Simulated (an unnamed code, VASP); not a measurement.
## Cross-check of AlRu between VASP and the unnamed code

Wanted: the spread between two codes on one cell, functional and k mesh. The cell is taken from a series of runs on this material, whose earlier steps may have relaxed, scaled, displaced or heated it; both programs get it as it stands.

Method: plane waves, with VASP 6.6.1 beside it; PBEsol, in the unnamed code.

## Step 1: The structure

The structure is tetragonal, space group P4/mmm (No. 123). Conventional cell: a = 2.967 Å, b = 2.967 Å, c = 3.006 Å, α = 90.00°, β = 90.00°, γ = 90.00°. Nearest to Al lie 8 Ru at 2.58 Å. Ru has 8 Al at 2.58 Å nearest. Farther neighbours are not listed.

## Step 2: VASP: zone-centre phonons, PBEsol

Second derivatives magnify differences that forces hide, and they need a tight electronic threshold.

Lines of VASP's logs that name or quote its potential files are left out.

File INCAR:

```
SYSTEM = AlRu
PREC = Accurate
ENCUT = 500
EDIFF = 1E-08
NELM = 120
ISMEAR = 1
SIGMA = 0.2
LREAL = .FALSE.
ALGO = Normal
GGA = PS
NBANDS = 14
LASPH = .TRUE.
LORBIT = 11
LWAVE = .FALSE.
LCHARG = .FALSE.
ISIF = 2
IBRION = 8
GGA_COMPAT = .FALSE.
KPAR = 2
```

File POSCAR:

```
AlRu
1.0
    2.9665406943      0.0000000000      0.0000000000
    0.0000000000      2.9665406943      0.0000000000
    0.0000000000      0.0000000000      3.0057665126
Al Ru
1 1
Direct
    0.0000000000      0.0000000000      0.0000000000
    0.5000000000      0.5000000000      0.5000000000
```

File KPOINTS:

```
Automatic mesh
0
Gamma
16 16 16
0 0 0
```

Potentials, in the order of the species: Al and Ru_pv (PBE family, release 64).

Run with:

```bash
> mpirun -np 2 vasp_std
```

Numbers of over 12 decimals in the logs are rounded to 6 here.

What it wrote:

```text
[banner, memory and clock lines left out]
running    2 mpi-ranks, on    1 nodes
 distrk:  each k-point on    1 cores,    2 groups
 distr:  one band on    1 cores,    1 groups

 POSCAR found type information on POSCAR AlRu
 POSCAR found :  2 types and       2 ions
|                                                                             |
|               ----> ADVICE to this user running VASP <----                  |
|                                                                             |
|     You enforced a specific xc type in the INCAR file but a different       |
|     [... a line on the potential file left out ...]
|     I HOPE YOU KNOW WHAT YOU ARE DOING!                                     |
|                                                                             |

 LDA part: xc-table for (Slater+PW92), standard interpolation
 POSCAR, INCAR and KPOINTS ok, starting setup
 FFT: planning ... GRIDC
 FFT: planning ... GRID_SOFT
 FFT: planning ... GRID
 WAVECAR not read
 entering main loop
       N       E                     dE             d eps       ncg     rms          rms(c)
DAV:   1     0.111411166200E+03    0.11141E+03   -0.92118E+03 11700   0.110E+03
DAV:   2    -0.144536681463E+02   -0.12586E+03   -0.12021E+03 12624   0.315E+02
DAV:   3    -0.162980769673E+02   -0.18444E+01   -0.18291E+01 13880   0.402E+01
DAV:   4    -0.163132643828E+02   -0.15187E-01   -0.15184E-01 14500   0.369E+00
DAV:   5    -0.163135386514E+02   -0.27427E-03   -0.27426E-03 14476   0.427E-01    0.135E+01
DAV:   6    -0.156162127213E+02    0.69733E+00   -0.30693E+00 11724   0.201E+01    0.243E+00
DAV:   7    -0.155352290825E+02    0.80984E-01   -0.24301E-01 12168   0.584E+00    0.214E+00
DAV:   8    -0.155162053892E+02    0.19024E-01   -0.21891E-02 14526   0.121E+00    0.213E-01
DAV:   9    -0.155159649111E+02    0.24048E-03   -0.74187E-04 14026   0.184E-01    0.142E-01
DAV:  10    -0.155159543095E+02    0.10602E-04   -0.37620E-05 14624   0.708E-02    0.165E-02
DAV:  11    -0.155159524061E+02    0.19034E-05   -0.46758E-06 14670   0.258E-02    0.667E-03
DAV:  12    -0.155159520042E+02    0.40189E-06   -0.97277E-08 14150   0.311E-03    0.342E-04
DAV:  13    -0.155159519732E+02    0.31001E-07   -0.26302E-09 10590   0.451E-04    0.197E-04
DAV:  14    -0.155159519682E+02    0.50200E-08   -0.30141E-10 10344   0.148E-04
   1 F= -.15515952E+02 E0= -.15515505E+02  d E =-.134234E-02
 Linear response reoptimize wavefunctions to high precision
DAV:   1    -0.155159519699E+02   -0.16666E-08   -0.11030E-10 10090   0.925E-05
DAV:   2    -0.155159519699E+02   -0.12278E-10   -0.25124E-11 10170   0.317E-05
 Linear response DOF=           4
 Linear response progress:
  Degree of freedom:   1/  4
       N       E                     dE             d eps       ncg     rms          rms(c)
RMM:   1    -0.652745603024E-02   -0.65275E-02    0.35352E-03 38022   0.109E+00
RMM:   2    -0.603735826184E-02    0.49010E-03   -0.41498E-04 30855   0.147E-01    0.601E-02
RMM:   3    -0.599221997335E-02    0.45138E-04   -0.15597E-04 30110   0.770E-02    0.289E-02
RMM:   4    -0.606157878634E-02   -0.69359E-04   -0.79496E-05 32091   0.520E-02    0.710E-03
RMM:   5    -0.606689831533E-02   -0.53195E-05   -0.24234E-06 30977   0.145E-02    0.177E-03
RMM:   6    -0.606956534072E-02   -0.26670E-05   -0.18140E-07 35147   0.375E-03    0.805E-04
RMM:   7    -0.606846870177E-02    0.10966E-05   -0.17395E-08 32869   0.108E-03    0.113E-04
RMM:   8    -0.606873780148E-02   -0.26910E-06   -0.27274E-09 34941   0.299E-04    0.696E-05
RMM:   9    -0.606882870485E-02   -0.90903E-07   -0.76332E-10 36606   0.955E-05    0.313E-05
RMM:  10    -0.606883706706E-02   -0.83622E-08    0.66711E-12 37573   0.320E-05    0.233E-06
 first order change of Fermi-energy   0.13166E-03
 force on displaced ion       1 direction 1 :  -8.007   0.000   0.000
 Linear response progress:
  Degree of freedom:   2/  4
       N       E                     dE             d eps       ncg     rms          rms(c)
RMM:   1    -0.690903291358E-02   -0.69090E-02    0.35021E-03 21026   0.113E+00
RMM:   2    -0.628163191115E-02    0.62740E-03   -0.45044E-04 17186   0.151E-01    0.623E-02
RMM:   3    -0.622517562314E-02    0.56456E-04   -0.17791E-04 16724   0.816E-02    0.295E-02
RMM:   4    -0.629639819029E-02   -0.71223E-04   -0.86498E-05 17806   0.540E-02    0.736E-03
RMM:   5    -0.630150529424E-02   -0.51071E-05   -0.27209E-06 17168   0.153E-02    0.191E-03
RMM:   6    -0.630478809604E-02   -0.32828E-05   -0.23210E-07 19402   0.409E-03    0.846E-04
RMM:   7    -0.630348702088E-02    0.13011E-05   -0.23469E-08 18135   0.116E-03    0.121E-04
RMM:   8    -0.630375241161E-02   -0.26539E-06   -0.25253E-09 19176   0.320E-04    0.804E-05
RMM:   9    -0.630385407756E-02   -0.10167E-06   -0.17500E-09 20470   0.100E-04    0.321E-05
RMM:  10    -0.630386220265E-02   -0.81251E-08   -0.26844E-09 19949   0.356E-05    0.258E-06
 first order change of Fermi-energy  -0.18305E-03
 force on displaced ion       1 direction 3 :   0.000   0.000  -8.158
 Linear response progress:
  Degree of freedom:   3/  4
       N       E                     dE             d eps       ncg     rms          rms(c)
RMM:   1    -0.542494019555E+00   -0.54249E+00    0.37058E+00 21445   0.642E+01
RMM:   2    -0.650274763314E+00   -0.10778E+00   -0.11793E-01 30366   0.304E+00    0.160E-01
RMM:   3    -0.650315757603E+00   -0.40994E-04   -0.20965E-03 35510   0.357E-01    0.905E-02
RMM:   4    -0.649655139823E+00    0.66062E-03   -0.23597E-04 35804   0.146E-01    0.223E-02
RMM:   5    -0.649570719576E+00    0.84420E-04   -0.19851E-05 37810   0.372E-02    0.968E-03
RMM:   6    -0.649511148836E+00    0.59571E-04   -0.22817E-06 39136   0.116E-02    0.126E-03
RMM:   7    -0.649509049314E+00    0.20995E-05   -0.66549E-08 38711   0.285E-03    0.400E-04
RMM:   8    -0.649509702263E+00   -0.65295E-06   -0.11331E-07 39549   0.121E-03    0.145E-04
RMM:   9    -0.649510519442E+00   -0.81718E-06   -0.17291E-07 42681   0.531E-04    0.767E-05
RMM:  10    -0.649511879129E+00   -0.13597E-05   -0.97911E-08 40865   0.318E-04    0.190E-05
RMM:  11    -0.649511726109E+00    0.15302E-06   -0.64875E-08 41808   0.220E-04    0.759E-06
RMM:  12    -0.649511699588E+00    0.26521E-07   -0.40314E-08 41865   0.162E-04    0.108E-06
RMM:  13    -0.649511679825E+00    0.19763E-07   -0.28676E-08 45452   0.130E-04    0.799E-07
RMM:  14    -0.649511696227E+00   -0.16401E-07   -0.20393E-08 42411   0.115E-04    0.303E-07
RMM:  15    -0.649511702716E+00   -0.64897E-08   -0.17408E-08 40433   0.107E-04    0.225E-07
 first order change of Fermi-energy   0.82483E-03
 force on displaced ion       2 direction 1 :  -8.001   0.000   0.000
 Linear response progress:
  Degree of freedom:   4/  4
       N       E                     dE             d eps       ncg     rms          rms(c)
RMM:   1    -0.545126422942E+00   -0.54513E+00    0.37457E+00 11978   0.642E+01
RMM:   2    -0.652945246533E+00   -0.10782E+00   -0.11802E-01 16889   0.303E+00    0.164E-01
RMM:   3    -0.653025005042E+00   -0.79759E-04   -0.20564E-03 19675   0.352E-01    0.924E-02
RMM:   4    -0.652410247195E+00    0.61476E-03   -0.23447E-04 19682   0.146E-01    0.222E-02
RMM:   5    -0.652323007067E+00    0.87240E-04   -0.20105E-05 20896   0.375E-02    0.102E-02
RMM:   6    -0.652255729325E+00    0.67278E-04   -0.21549E-06 21446   0.117E-02    0.118E-03
RMM:   7    -0.652254130452E+00    0.15989E-05   -0.26804E-07 21701   0.264E-03    0.385E-04
RMM:   8    -0.652254746493E+00   -0.61604E-06   -0.24926E-07 21825   0.105E-03    0.176E-04
RMM:   9    -0.652255785666E+00   -0.10392E-05   -0.13538E-07 22624   0.548E-04    0.721E-05
RMM:  10    -0.652257077387E+00   -0.12917E-05   -0.66500E-08 23209   0.326E-04    0.133E-05
RMM:  11    -0.652257021713E+00    0.55674E-07   -0.46671E-08 23849   0.201E-04    0.406E-06
RMM:  12    -0.652256986150E+00    0.35563E-07   -0.30004E-08 23521   0.154E-04    0.235E-06
RMM:  13    -0.652256957297E+00    0.28853E-07   -0.23241E-08 24087   0.127E-04    0.113E-06
RMM:  14    -0.652256970882E+00   -0.13585E-07   -0.16152E-08 23654   0.112E-04    0.607E-07
RMM:  15    -0.652256978831E+00   -0.79492E-08   -0.13346E-08 23181   0.104E-04    0.270E-07
 first order change of Fermi-energy   0.21116E-02
 force on displaced ion       2 direction 3 :  -0.000  -0.000  -8.162
 Linear response finished
```

OUTCAR, selected parts (step 2):

```text
ion  position               nearest neighbor table
   1  0.000  0.000  0.000-   2 2.58   2 2.58   2 2.58   2 2.58   2 2.58   2 2.58   2 2.58   2 2.58

  LATTYP: Found a simple tetragonal cell.
 ALAT       =     2.9665406943
 C/A-ratio  =     1.0132227474

 Subroutine GETGRP returns: Found 16 space group operations
 (whereof 16 operations were pure point group operations)

The static configuration has the point symmetry D_4h.

 Found    405 irreducible k-points:

   k-points           NKPTS =    405   k-points in BZ     NKDIM =    405   number of bands    NBANDS=     14

   dimension x,y,z NGX =    24 NGY =   24 NGZ =   24
   dimension x,y,z NGXF=    48 NGYF=   48 NGZF=   48

   ENCUT  =  500.0 eV  36.75 Ry    6.06 a.u.   5.41  5.41  5.48*2*pi/ulx,y,z

   NELECT =      17.0000    total number of electrons

 k-points in reciprocal lattice and weights: Automatic mesh
   0.00000000  0.00000000  0.00000000       0.000
   0.06250000  0.00000000  0.00000000       0.001
   0.12500000  0.00000000  0.00000000       0.001
   0.18750000  0.00000000  0.00000000       0.001
   0.25000000  0.00000000  0.00000000       0.001
   0.31250000  0.00000000  0.00000000       0.001
   0.37500000  0.00000000  0.00000000       0.001
   0.43750000  0.00000000  0.00000000       0.001
   0.50000000  0.00000000  0.00000000       0.000
[...]
0.50000000  0.43750000  0.50000000       0.001
   0.50000000  0.50000000  0.50000000       0.000

 average (electrostatic) potential at core
       1 -68.0988       2 -67.8577

  Total        0.0165293      0.0165293     -0.3570975      0.0000000     -0.0000000      0.0000000
  in kB        1.0011727      1.0011727    -21.6292542      0.0000000     -0.0000000      0.0000000
  external PRESSURE =      -6.5423029 kB  Pullay stress =       0.0000000 kB

  energy-cutoff  :      500.00
  volume of cell :       26.45
      direct lattice vectors                 reciprocal lattice vectors
     2.966540694  0.000000000  0.000000000     0.337092966  0.000000000  0.000000000
     0.000000000  2.966540694  0.000000000     0.000000000  0.337092966  0.000000000
     0.000000000  0.000000000  3.005766513     0.000000000  0.000000000  0.332693839

 POSITION                                       TOTAL-FORCE (eV/Angst)
 -----------------------------------------------------------------------------------
      0.00000      0.00000      0.00000         0.000000      0.000000      0.000000
      1.48327      1.48327      1.50288         0.000000      0.000000      0.000000
 -----------------------------------------------------------------------------------
    total drift:                                0.000000     -0.000000     -0.000000

 Eigenvectors and eigenvalues of the dynamical matrix
 ----------------------------------------------------

   1 f  =    9.676718 THz    60.800610 2PiTHz  322.780557 cm-1    40.019671 meV
             X         Y         Z           dx          dy          dz
      0.000000  0.000000  0.000000     0.000000   -0.000000    0.888376
      1.483270  1.483270  1.502883     0.000000    0.000000   -0.459117

   2 f  =    9.585298 THz    60.226204 2PiTHz  319.731126 cm-1    39.641590 meV
             X         Y         Z           dx          dy          dz
      0.000000  0.000000  0.000000     0.888493   -0.000000   -0.000000
      1.483270  1.483270  1.502883    -0.458889   -0.000000    0.000000

   3 f  =    9.585298 THz    60.226204 2PiTHz  319.731126 cm-1    39.641590 meV
             X         Y         Z           dx          dy          dz
      0.000000  0.000000  0.000000     0.000000    0.888493    0.000000
      1.483270  1.483270  1.502883     0.000000   -0.458889    0.000000

   4 f/i=    0.000984 THz     0.006185 2PiTHz    0.032833 cm-1     0.004071 meV
             X         Y         Z           dx          dy          dz
      0.000000  0.000000  0.000000     0.000000    0.000000   -0.459117
      1.483270  1.483270  1.502883     0.000000    0.000000   -0.888376

   5 f/i=    0.001477 THz     0.009282 2PiTHz    0.049276 cm-1     0.006109 meV
             X         Y         Z           dx          dy          dz
      0.000000  0.000000  0.000000     0.000000    0.458889    0.000000
      1.483270  1.483270  1.502883     0.000000    0.888493    0.000000

   6 f/i=    0.001477 THz     0.009282 2PiTHz    0.049276 cm-1     0.006109 meV
             X         Y         Z           dx          dy          dz
      0.000000  0.000000  0.000000    -0.458889    0.000000    0.000000
      1.483270  1.483270  1.502883    -0.888493    0.000000    0.000000

 ELASTIC MODULI CONTR FROM IONIC RELAXATION (kBar)
 Direction    XX          YY          ZZ          XY          YZ          ZX
 --------------------------------------------------------------------------------
 XX           0.0000      0.0000      0.0000      0.0000      0.0000      0.0000
 YY           0.0000      0.0000      0.0000      0.0000      0.0000      0.0000
 ZZ           0.0000      0.0000      0.0000      0.0000      0.0000      0.0000
 XY           0.0000      0.0000      0.0000      0.0000      0.0000      0.0000
 YZ           0.0000      0.0000      0.0000      0.0000      0.0000      0.0000
 ZX           0.0000      0.0000      0.0000      0.0000      0.0000      0.0000
 --------------------------------------------------------------------------------
```

This run has no spin polarisation. Its electron count is odd, so without a moment it is a metal by construction.

(Part 1 of 2 ends here.)

[Lines on the potential files, build, host, timing and source positions are cut from VASP's logs without a mark.]

[Logs are printed without paths, hosts, clocks, repeated set-up lines and the standing remarks that a program may print on its own settings, such as how far it seeks lower states.]

[Hosts, paths, dates, database ids (printed as entryN), source tags and the programs' standing remarks are cut or masked in the printed files.]

[VASP runs that did not converge can be left out without a line of their own.]
